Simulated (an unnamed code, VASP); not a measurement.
# CaF2 (Fluorite): VASP beside the unnamed code, part 2 of 2

Wanted: the spread between two codes on one cell, functional and k mesh.  The cell is taken from a series of runs on this material, whose earlier steps may have relaxed or scaled it; both programs get it as it stands.

VASP 6.6.1 and the unnamed code.

So far: The structure; VASP: zone-centre phonons, r2SCAN.

### 3. The unnamed code: zone-centre phonons, r2SCAN

Level of this step: the unnamed code beside VASP: Kohn-Sham DFT, plane waves, r2SCAN (unnamed code).

The unnamed code runs on its default PAW (the set named soft_2) files.

The same cell, functional, mesh and smearing now go to the unnamed code, which takes its cutoff from its data sets.

File input.yaml:

```yaml
crystal:
  lattice:
    - [0.0, 2.7256848952, 2.7256848952]
    - [2.7256848952, 0.0, 2.7256848952]
    - [2.7256848952, 2.7256848952, 0.0]
  atoms:
    - { symbol: Ca, position: [0.0, 0.0, 0.0] }
    - { symbol: F, position: [0.75, 0.75, 0.75] }
    - { symbol: F, position: [0.25, 0.25, 0.25] }
hamiltonian:
  xc: r2scan
  pseudopotentials: { kind: paw }
kpoints:
  mp_grid: { grid: [8, 8, 8] }
scf:
  occupations: { method: gaussian, width: 0.03 }
phonons:
  method: dfpt
  qpoints: [[0, 0, 0]]
```

Command:

```console
dft run input.yaml --threads 4 --pin off --max-ram 9216MiB --backend cpu --events-out ev --progress --plain --runs-dir out
```

Numbers of over 12 decimals in the logs are rounded to 6 here.

The log of the run:

```text
Engine: dft, x86_64-unknown-linux-gnu
Pseudopotentials: kind: paw
Pseudopotential: Ca, paw, valence charge 10, recommended cutoff 500 eV (meta_gga), Ca.paw
Pseudopotential: F, paw, valence charge 7, recommended cutoff 500 eV (meta_gga), F.paw
Functional definition: r2SCAN
  parameter k0 = 0.174
  parameter k1 = 0.065
  parameter a1 = 4.9479
  exchange = r2scan_x(k0 = k0, k1 = k1, a1 = a1)
  correlation = r2scan_c
Crystal: 3 atoms, lattice volume = 40.500 Å³
Basis set: ecut = 500 eV, 965 PW (Γ), exchange–correlation on 240×240×240 points (512 copies of the dense FFT grid, shifted against one another)
Bands: 16, of which v1, the nominal top of the filled ones, is band 12 counted from 1 (11 counted from 0)
Symmetry: 48 space group operations
k-points: 95 of 512 (irreducible under 4 space group operations, time reversal used)
Non-local potential: Ca, projectors of the file, l = 0: 3, l = 1: 2, l = 2: 2
Non-local potential: F, projectors of the file, l = 0: 2, l = 1: 2, l = 2: 1
PAW form: soft (Blöchl's): semilocal exchange-correlation on the pseudo side does not see the compensation charge
PAW frozen core: Ca, regenerated for the run's functional (the file was generated under x = pbe(κ = 0.804, μ = 0.219515), c = pbe(β = 0.066725))
PAW frozen core: F, regenerated for the run's functional (the file was generated under x = pbe(κ = 0.804, μ = 0.219515), c = pbe(β = 0.066725))
PAW one-centre angular grid: Ca, 302 points (default); XC on 160 Gauss nodes
PAW one-centre angular grid: F, 302 points (default); XC on 160 Gauss nodes
Initial density: superposition of atomic densities (neutral atoms: chi_scale 0, normalization atom), corrected by the library's trained network
Initial wavefunctions: pseudopotential atomic-orbital guess
Functional: x = r2scan, c = r2scan; τ floored in thin density (d = 2e-4 eV/Å³)
SCF iter   1: F=—  HF=-3448.049154 eV  |F-HF|=—  |Δ(HF+E_count)|=         —  Δρ=1.02e-2  dr2=4.01e-2  dr2_τ=6.99e-2  ethr=1.77e-3  ⟨swp⟩=6.9  Hψ=9530  notcnv=0
preconditioner: auto → none  [insulator: Δε(μ)=8.277 eV  Ē_g=19.809 eV  σ=0.030 eV  W_gap=1.00  n_scr=14 (ndim 8)  ℏωp=27.4 eV  f_vac=0.116  D(μ)=0.00/eV (n_scr^D=0)  ε∞_Penn≈2.9]
SCF iter   2: F=—  HF=-3448.120420 eV  |F-HF|=—  |Δ(HF+E_count)|=   7.13e-2  Δρ=6.28e-3  dr2=5.17e-3  dr2_τ=1.52e-3  ethr=1.67e-4  ⟨swp⟩=3.0  Hψ=3959  notcnv=0
SCF iter   3: F=—  HF=-3448.119199 eV  |F-HF|=—  |Δ(HF+E_count)|=   1.22e-3  Δρ=1.80e-3  dr2=5.01e-4  dr2_τ=1.08e-4  ethr=2.16e-5  ⟨swp⟩=2.0  Hψ=2901  notcnv=0
SCF iter   4: F=—  HF=-3448.119149 eV  |F-HF|=—  |Δ(HF+E_count)|=   5.05e-5  Δρ=4.01e-4  dr2=1.74e-5  dr2_τ=7.23e-6  ethr=2.09e-6  ⟨swp⟩=2.0  Hψ=2261  notcnv=0
SCF iter   5: F=—  HF=-3448.119156 eV  |F-HF|=—  |Δ(HF+E_count)|=   7.12e-6  Δρ=3.57e-5  dr2=1.43e-7  dr2_τ=4.65e-8  ethr=7.24e-8  ⟨swp⟩=2.0  Hψ=2569  notcnv=0
SCF iter   6: F=—  HF=-3448.119156 eV  |F-HF|=—  |Δ(HF+E_count)|=   1.80e-7  Δρ=1.95e-6  dr2=4.94e-10  dr2_τ=1.25e-10  ethr=5.94e-10  ⟨swp⟩=2.9  Hψ=2555  notcnv=0
SCF iter   7: F=-3448.119156 eV  HF=-3448.119156 eV  |F-HF|=1.46e-11  |Δ(HF+E_count)|=  2.97e-10  Δρ=1.88e-7  dr2=9.70e-12  dr2_τ=1.98e-12  ethr=1.00e-12  ⟨swp⟩=4.1  Hψ=7606  notcnv=0
SCF 1 converged in 7 iterations: F = -3448.119156 eV  dr2 = 9.70e-12
  greatest PAW one-centre occupation: 0.995 electrons in one spin orbital (limit 2), on the Ca atom at site 0 (counted from 0), in its partial waves of l = 0
DFPT response loops at Γ: preconditioner auto → none (the input reference at scf.mixing.eps_inf says where Resta's filter doesn't serve); β = 0.50; Broyden in place of MSR1
SCF converged after 7 iterations
Free energy (F): -3448.119156 eV
Harris-Foulkes:  -3448.119156 eV  (|F-HF|=1.46e-11)
Internal energy: -3448.119156 eV  (E = F + TS)
E sigma→0 (E₀):  -3448.119156 eV
Fermi energy:    6.797833 eV
--- Per-component energies (eV) ---
  E_band       = -207.966487
  E_kinetic    = 696.840946
  E_local      = -1785.694643  (includes V_loc(G=0)·N_el)
  E_nonlocal   = 208.375396
  E_hartree    = 636.584737
  E_xc         = -297.443332
  E_vxc        = -429.429989  (∫ρ·V_xc dr)
  E_paw        = -1269.925560  (= ΣΔE_a)
  E_vpaw       = -200.145862  (= ΣTr[D̂ρ^β])
  E_aug_tail   = 0.002235  (compensation charges beyond the density's cutoff)
  E_vtau       = 28.915837  (kinetic-family band-sum trace: ∫τ·v_τ [+ j·A + Jᵃ·Aᵃ] dr)
  E_ewald      = -1636.575485
  E_core_change = -0.283448  (= ΣΔE_core)
  E_smearing   = -0.000000  (= −TS)
  E_closure    = 0.000000  (closes the sum)
  Σ components = -3448.119156   (vs F -3448.119156, Δ=0.00e0)
--- Band table (eV; the first three rows and the last of 95) ---
  k-point 0: bands = [... 8 lower, 0.6887, 2.5423, 2.5423, 2.5423, 10.7936, 12.8175, 12.8175, 15.0137]
  k-point 1: bands = [... 8 lower, 0.8153, 2.3673, 2.4716, 2.4716, 11.1893, 12.8461, 12.8461, 14.8606]
  k-point 2: bands = [... 8 lower, 1.1150, 1.9963, 2.2905, 2.2905, 12.0901, 12.9151, 12.9151, 14.6063]
  k-point 94: bands = [... 8 lower, 1.7555, 1.7555, 2.5335, 2.7079, 11.9037, 13.3874, 13.6989, 13.6989]
--- Phonons (Γ-DFPT): 2 representative perturbations + reference, on 95 of 512 k-points (Σ response iterations 12) ---
  k mesh reduced under 4 symmetry operations, with k and −k counted as one. Each operation leaves every solved perturbation unchanged. A smaller set is not considered because the functional reads the kinetic-energy density
  ASR residual: 1.753e-4 → 0.000e0 eV/Å²; symmetrization residual: 3.212e-6 eV/Å²
  ASR residual per site (eV/Å²): 1.64e-4 1.75e-4 1.75e-4
  Γ frequencies (cm⁻¹): 0.00 0.00 0.00 257.59 257.59 257.59 324.45 324.45 324.45
  non-analytic LO–TO correction: not included (Born effective charges unavailable; polar crystals: no LO–TO splitting at Γ)
--- Phonons (arbitrary-q DFPT): 1 explicit q-point ---
  q = [0, 0, 0] (of the zone-centre solve; hermiticity 1.32e-6, symmetrization 1.97e-11): -0.00 -0.00 0.00 257.59 257.59 257.59 324.45 324.45 324.45
  sum rule: each row above includes the acoustic sum rule's correction from the zone centre's row sums; it moved no ω² by more than (1.58 cm⁻¹)²
```

The job ended after 17 s (4 threads of Intel Xeon Platinum 8375C at 2.90GHz (Ice Lake), shared host; peak memory 3.2 GiB).

### 4. Side by side

Known differences besides the PAW data sets themselves: VASP keeps PBE cores, the unnamed code makes them for the functional; the cutoff is 500 eV in the unnamed code and 790 eV in VASP; VASP uses finite displacements, the unnamed code perturbation theory. Total energies have different zeros and are not compared.

Compared:

| quantity | unnamed code | VASP | difference |
| --- | --- | --- | --- |
| mode 4 to 6 (cm⁻¹) | 257.6 | 254.7 | +1.12 % |
| mode 7 to 9 (cm⁻¹) | 324.4 | 324.3 | +0.04 % |

### 5. Further runs

How far does this hang on the set-up? Further runs change one program's set-up at a time, as the table lists.

| run | difference in mode 4 to 6 (%) |
| --- | --- |
| as above | 1.1 |
| VASP with the data sets Ca_sv and F_h and a cutoff of 1240 eV | -4.7 |

### 6. Summary of results

* difference in mode 4 to 6 (zone-centre phonons, r2SCAN): 1.1 %

The difference in mode 4 to 6 is 1.1 % (zone-centre phonons, r2SCAN), within the 3 % picked in this series as the mark of a large difference. For zone-centre phonons, r2SCAN: VASP with the data sets Ca_sv and F_h and a cutoff of 1240 eV turns the difference in mode 4 to 6 from 1.1 to -4.7 %, so VASP's own sets bracket the unnamed code's value. Differences of this kind measure data sets and numerical settings, not the functional's error against experiment.

[Lines on the potential files, build, host, timing and source positions are cut from VASP's logs without a mark.]

[Logs are printed without paths, hosts, clocks, repeated set-up lines and the standing remarks that a program may print on its own settings, such as how far it seeks lower states.]

[Hosts, paths, dates, database ids (printed as entryN), source tags and the programs' standing remarks are cut or masked in the printed files.]
